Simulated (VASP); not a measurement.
# VASP on GaSn: levels and jobs varied, part 2 of 3

Several runs on GaSn, each with its own level, job or cell. The cell is invented: other elements were put on sites of a known structure type. It may not be a known or stable phase. Left out of this account: 1 further run (self-consistent run: it ended without a result to show).

VASP 6.6.1, plane waves and PAW; the level of theory is named at each step.

So far, pressure (GPa): step 2 (relaxation of the start cell) 0.0375; step 3 (second relaxation) 0.0492.

### 4. Reference run

Level of this step: PBE; plane waves and PAW (Ga_d, Sn_d); invented cell (VASP).

A single point writes out density, ELF and potential.

INCAR reads:

```
SYSTEM = GaSn
PREC = Accurate
ENCUT = 400
EDIFF = 1E-06
NELM = 100
ISMEAR = -1
SIGMA = 0.05
LREAL = .FALSE.
ALGO = Normal
GGA = PE
LORBIT = 11
LWAVE = .FALSE.
LCHARG = .TRUE.
ISIF = 2
LELF = .TRUE.
LVHAR = .TRUE.
```

POSCAR reads:

```
GaSn
1.0
    0.0000000000      2.9016180720      2.9016180720
    2.9016180720      0.0000000000      2.9016180720
    2.9016180720      2.9016180720      0.0000000000
Ga Sn
1 1
Direct
    0.5000000000      0.5000000000      0.5000000000
    0.0000000000      0.0000000000      0.0000000000
```

KPOINTS reads:

```
Automatic mesh
0
Gamma
7 7 7
0 0 0
```

The projector-augmented-wave data sets are Ga_d and Sn_d (PBE family, release 64).

Run with:

```sh
> mpirun -np 1 vasp_std
```

Output:

```text
[... set-up lines as in an earlier step ...]
 entering main loop
       N       E                     dE             d eps       ncg     rms          rms(c)
DAV:   1     0.146489278563E+03    0.14649E+03   -0.12294E+04   681   0.221E+03
DAV:   2     0.544762327463E+01   -0.14104E+03   -0.13951E+03   712   0.389E+02
DAV:   3    -0.632346790425E+01   -0.11771E+02   -0.11733E+02   819   0.118E+02
DAV:   4    -0.660044959166E+01   -0.27698E+00   -0.27651E+00   804   0.191E+01
DAV:   5    -0.661062044806E+01   -0.10171E-01   -0.10170E-01   987   0.323E+00    0.185E+00
DAV:   6    -0.658883268302E+01    0.21788E-01   -0.58817E-02   870   0.406E+00    0.101E+00
DAV:   7    -0.658631067850E+01    0.25220E-02   -0.21849E-02   897   0.213E+00    0.205E-01
DAV:   8    -0.658629604153E+01    0.14637E-04   -0.16708E-03   745   0.600E-01    0.341E-02
DAV:   9    -0.658632799018E+01   -0.31949E-04   -0.12692E-04   874   0.155E-01    0.169E-02
DAV:  10    -0.658633074760E+01   -0.27574E-05   -0.11357E-05   772   0.298E-02    0.248E-03
DAV:  11    -0.658632977610E+01    0.97150E-06   -0.10920E-06   488   0.177E-02
   1 F= -.65863298E+01 E0= -.65818272E+01  d E =-.900510E-02
```

Elapsed: 40 s, on 1 MPI rank of AMD EPYC 7R43, shared host; peak memory 0.12 GiB.

Parts of OUTCAR (step 4):

```text
  LATTYP: Found a face centered cubic cell.
 ALAT       =     5.8032361440

The static configuration has the point symmetry O_h .

 Found     20 irreducible k-points:

   ENCUT  =  400.0 eV  29.40 Ry    5.42 a.u.   6.69  6.69  6.69*2*pi/ulx,y,z

   NELECT =      27.0000    total number of electrons

 E-fermi :   6.2421

 k-point     1 :       0.0000    0.0000    0.0000
  band No.  band energies     occupation
    ...
      7      -8.5890      2.00000
      8      -8.5796      2.00000
      9      -8.5796      2.00000
     10      -8.5796      2.00000
     11      -4.4633      2.00000
     12       7.4472      0.00000
     13       7.4472      0.00000
     14       7.4472      0.00000
     15       7.4649      0.00000
     16      13.0586      0.00000
    ...

 k-point     2 :       0.1429    0.0000    0.0000
  band No.  band energies     occupation
    ...
      8      -8.5803      2.00000
      9      -8.5779      2.00000
     10      -8.5779      2.00000
     11      -4.1905      2.00000
     12       4.8829      2.00000
     13       7.4429      0.00000
     14       7.4429      0.00000
     15       9.1458      0.00000
     16      11.8792      0.00000
     17      11.8807      0.00000

  Total       -0.0080304     -0.0080304     -0.0080304     -0.0000000      0.0000000     -0.0000000
  in kB       -0.2633282     -0.2633282     -0.2633282     -0.0000000      0.0000000     -0.0000000
  external PRESSURE =      -0.2633282 kB  Pullay stress =       0.0000000 kB

  energy-cutoff  :      400.00
  volume of cell :       48.86
      direct lattice vectors                 reciprocal lattice vectors
     0.000000000  2.901618072  2.901618072    -0.172317647  0.172317647  0.172317647
     2.901618072  0.000000000  2.901618072     0.172317647 -0.172317647  0.172317647
     2.901618072  2.901618072  0.000000000     0.172317647  0.172317647 -0.172317647

 POSITION                                       TOTAL-FORCE (eV/Angst)
 -----------------------------------------------------------------------------------
      2.90162      2.90162      2.90162        -0.000000      0.000000      0.000000
      0.00000      0.00000      0.00000         0.000000     -0.000000     -0.000000
 -----------------------------------------------------------------------------------
    total drift:                                0.000000      0.000000      0.000000

  FREE ENERGIE OF THE ION-ELECTRON SYSTEM (eV)
  ---------------------------------------------------
  free  energy   TOTEN  =        -6.5863297761 eV

  energy  without entropy=       -6.5773246788  energy(sigma->0) =       -6.58182723

[... 6 parts as in an earlier step ...]

[... 5 further parts left out ...]
```

Numbers from this step:

- SCF cycles: 11
- energy at zero smearing: -6.582 eV
- pressure: -0.02633 GPa

Valence density in the ac plane of the conventional cell at fractional y = 0.000, with atoms of Ga and Sn within 0.2 Å of it. It is the smooth field of the valence electrons, not physical close to the nuclei.

Values in e/Å³, 16 rows by 16 columns, each cell a mean:
```
 9  5  1  0  0  0  3  9 11  5  1  0  0  1  3  7
 3  2  1  0  0  0  1  3  3  2  0  0  0  0  1  3
 1  0  0  0  0  0  0  0  0  0  0  0  0  0  0  1
 0  0  0  0  0  0  0  0  0  0  0  0  0  0  0  0
 0  0  0  0  0  0  0  0  0  0  0  0  0  0  0  0
 1  1  0  0  0  0  1  1  1  1  0  0  0  0  0  1
 7  3  1  0  0  0  2  5  6  3  1  0  0  0  2  5
14  7  1  0  0  1  3  9 11  6  1  0  0  0  3 11
11  5  1  0  0  1  3  7  9  5  1  0  0  0  3  9
 3  2  0  0  0  0  1  3  3  2  1  0  0  0  1  3
 0  0  0  0  0  0  0  1  1  0  0  0  0  0  0  0
 0  0  0  0  0  0  0  0  0  0  0  0  0  0  0  0
 0  0  0  0  0  0  0  0  0  0  0  0  0  0  0  0
 1  1  0  0  0  0  0  1  1  1  0  0  0  0  1  1
 6  3  1  0  0  0  2  5  7  3  1  0  0  0  2  5
11  6  1  0  0  0  3 11 14  7  1  0  0  1  3  9
```
Columns run along a (5.8 Å), rows up along c (5.8 Å), edges of the conventional cell, whose origin can differ from the input's. Atoms in or near the plane, at fractional coordinates: Ga at (0.50, 0.00), Ga at (0.00, 0.50), Sn at (0.00, 0.00), Sn at (0.50, 0.50).

Electrostatic potential energy in the ac plane of the conventional cell at fractional y = 0.000, with atoms of Ga and Sn within 0.2 Å of it. With pseudopotentials it is smooth inside the atoms' cores, unlike the true potential.

Ten even steps from '_' (-97 eV) to '@' (2 eV), each cell a mean:
```
__::**@@@@%%**++==++%%@@@@%%--__
--++%%@@@@@@%%****##@@@@@@@@**--
##%%@@@@@@@@@@%%%%@@@@@@@@@@@@%%
@@@@@@@@@@@@@@@@@@@@@@@@@@@@@@@@
@@@@@@@@@@@@@@@@@@@@@@@@@@@@@@@@
##%%@@@@@@@@%%**++##@@@@@@@@@@%%
++**%%@@@@%%++::..--##@@@@@@##++
==++##@@@@##--____..++@@@@%%**==
==++%%@@@@%%--____::**@@@@%%**++
**##@@@@@@@@**----++%%@@@@@@%%**
%%@@@@@@@@@@@@%%##%%@@@@@@@@@@%%
@@@@@@@@@@@@@@@@@@@@@@@@@@@@@@@@
@@@@@@@@@@@@@@@@@@@@@@@@@@@@@@@@
++##@@@@@@@@@@%%##%%@@@@@@@@%%**
..--##@@@@@@##++++**%%@@@@%%++::
__..++@@@@%%**====++##@@@@##--__
```
Columns run along a (5.8 Å; values clipped at the 3rd and 97th percentile), rows up along c (5.8 Å), edges of the conventional cell, whose origin can differ from the input's. Atoms in or near the plane, at fractional coordinates: Ga at (0.50, 0.00), Ga at (0.00, 0.50), Sn at (0.00, 0.00), Sn at (0.50, 0.50).

ELF in the ac plane of the conventional cell at fractional y = 0.000, with atoms of Ga and Sn within 0.2 Å of it. It is the smooth field of the valence electrons, not physical close to the nuclei.

Ten even steps from '0' (0.11) to '9' (0.46), each cell a mean:
```
0288974001689950
5787876435688785
9876567777755679
9963258999632589
8863367898743588
6666678888776766
1368987215889751
1168995031899730
0168995002889740
3568878557878764
7775567998765677
9963258999632589
9874358888633678
8877676666666788
1588975113689872
3189973011689950
```
Columns run along a (5.8 Å), rows up along c (5.8 Å), edges of the conventional cell, whose origin can differ from the input's. Atoms in or near the plane, at fractional coordinates: Ga at (0.50, 0.00), Ga at (0.00, 0.50), Sn at (0.00, 0.00), Sn at (0.50, 0.50).

In this run the pressure is -0.03 GPa, small enough to go on.

### 5. Total energy, forces and stress (BLYP + D3(BJ) + SOC, cell strained), changed input

This step: BLYP with D3(BJ), spin-orbit coupling, spin-polarised from a ferromagnetic start; plane waves and PAW (Ga_d, Sn_d); invented cell (VASP 6.6.1).

A single point gives energy, forces and stress at these settings. BLYP comes from molecular chemistry and underbinds dense solids. A dispersion term adds the long-range attraction that semilocal functionals lack. D3 with Becke-Johnson damping keeps a finite attraction at short range. Spin-orbit coupling needs spinors and the noncollinear program, where each band holds one electron. Some settings are moved from the usual, to see what they do.

INCAR reads:

```
SYSTEM = GaSn
PREC = Accurate
ENCUT = 300
EDIFF = 1E-06
NELM = 100
ISMEAR = 0
SIGMA = 0.005
LREAL = .FALSE.
ALGO = Normal
GGA = B5
ALDAX = 1
AGGAX = 1
AGGAC = 1
ALDAC = 0
IVDW = 12
VDW_S6 = 1
VDW_S8 = 2.6996
VDW_A1 = 0.4298
VDW_A2 = 4.2359
LNONCOLLINEAR = .TRUE.
MAGMOM = 0 0 0.5 0 0 0
NBANDS = 38
GGA_COMPAT = .FALSE.
LASPH = .TRUE.
LSORBIT = .TRUE.
LORBMOM = .TRUE.
ISYM = -1
LORBIT = 11
LWAVE = .FALSE.
LCHARG = .FALSE.
ISIF = 2
```

POSCAR reads:

```
GaSn
1.0
   -0.0002010000      2.9523380000      3.0330850000
    2.8554660000      0.0239180000      3.0089660000
    2.7990740000      2.8718270000      0.0803100000
Ga Sn
1 1
Direct
    0.5000000000      0.5000000000      0.5000000000
    0.0000000000      0.0000000000      0.0000000000
```

KPOINTS reads:

```
Automatic mesh
0
Gamma
5 5 6
0 0 0
```

Run with:

```sh
> mpirun -np 1 vasp_ncl
```

Output:

```text
[banner, memory and clock lines left out]
running    1 mpi-ranks, on    1 nodes
[...]
|                                                                             |
|               ----> ADVICE to this user running VASP <----                  |
|                                                                             |
|     You enforced a specific xc type in the INCAR file but a different       |
|     [... a line on the potential file left out ...]
|     I HOPE YOU KNOW WHAT YOU ARE DOING!                                     |
|                                                                             |

 LDA part: xc-table for (Slater(with rela. corr.)+VWN5), standard interpolation
 POSCAR, INCAR and KPOINTS ok, starting setup
[...]
entering main loop
       N       E                     dE             d eps       ncg     rms          rms(c)
DAV:   1     0.201753524179E+03    0.20175E+03   -0.97144E+03 11928   0.177E+03
DAV:   2     0.228989595410E+02   -0.17885E+03   -0.17395E+03 11660   0.447E+02
DAV:   3    -0.405823908165E+01   -0.26957E+02   -0.26688E+02 13066   0.151E+02
DAV:   4    -0.506379005608E+01   -0.10056E+01   -0.10038E+01 13110   0.335E+01
[...]
DAV:   8    -0.512579864919E+01   -0.28719E-02   -0.12346E-02 13168   0.137E+00    0.193E-01
DAV:   9    -0.512619538982E+01   -0.39674E-03   -0.13932E-03 14192   0.838E-01    0.975E-02
DAV:  10    -0.512635371135E+01   -0.15832E-03   -0.65527E-04 12830   0.433E-01    0.333E-02
 hard stop encountered!  aborting job ...
|                                                                             |
|           W    W    AA    RRRRR   N    N  II  N    N   GGGG   !!!           |
|           W    W   A  A   R    R  NN   N  II  NN   N  G    G  !!!           |
|           W    W  A    A  R    R  N N  N  II  N N  N  G       !!!           |
|           W WW W  AAAAAA  RRRRR   N  N N  II  N  N N  G  GGG   !            |
|           WW  WW  A    A  R   R   N   NN  II  N   NN  G    G                |
|           W    W  A    A  R    R  N    N  II  N    N   GGGG   !!!           |
|                                                                             |
|     The electronic self-consistency was not achieved in the given           |
|     number of steps (NELM). The forces and other quantities evaluated       |
|     might not be reliable so examine the results carefully. If you find     |
|     spurious results, we suggest increasing NELM, if you were close to      |
|     convergence or switching to a different ALGO or adjusting the           |
|     density mixing parameters otherwise.                                    |
|                                                                             |

 soft stop encountered!  aborting job ...
   1 F= -.66901036E+01 E0= -.66900985E+01  d E =-.102626E-04  mag=    -0.0001     0.0001    -0.0001
 deleting file STOPCAR
```

Run time: 11 min. Hardware: 1 MPI rank; peak memory 0.29 GiB.

The run was stopped at its time limit, by a STOPCAR file.

(Continued in part 3 of 3.)

[Lines on the potential files, build, host, timing and source positions are cut from VASP's logs without a mark.]

[Logs are printed without paths, hosts, clocks, repeated set-up lines and the standing remarks that a program may print on its own settings, such as how far it seeks lower states.]

[Hosts, paths, dates, database ids (printed as entryN), source tags and the programs' standing remarks are cut or masked in the printed files.]

[A measured line is paired with the nearest computed mode of its activity, which favours agreement.]

[In band tables of VASP the shares of atoms and orbitals are scaled to a sum of 1 inside the atoms' spheres.]
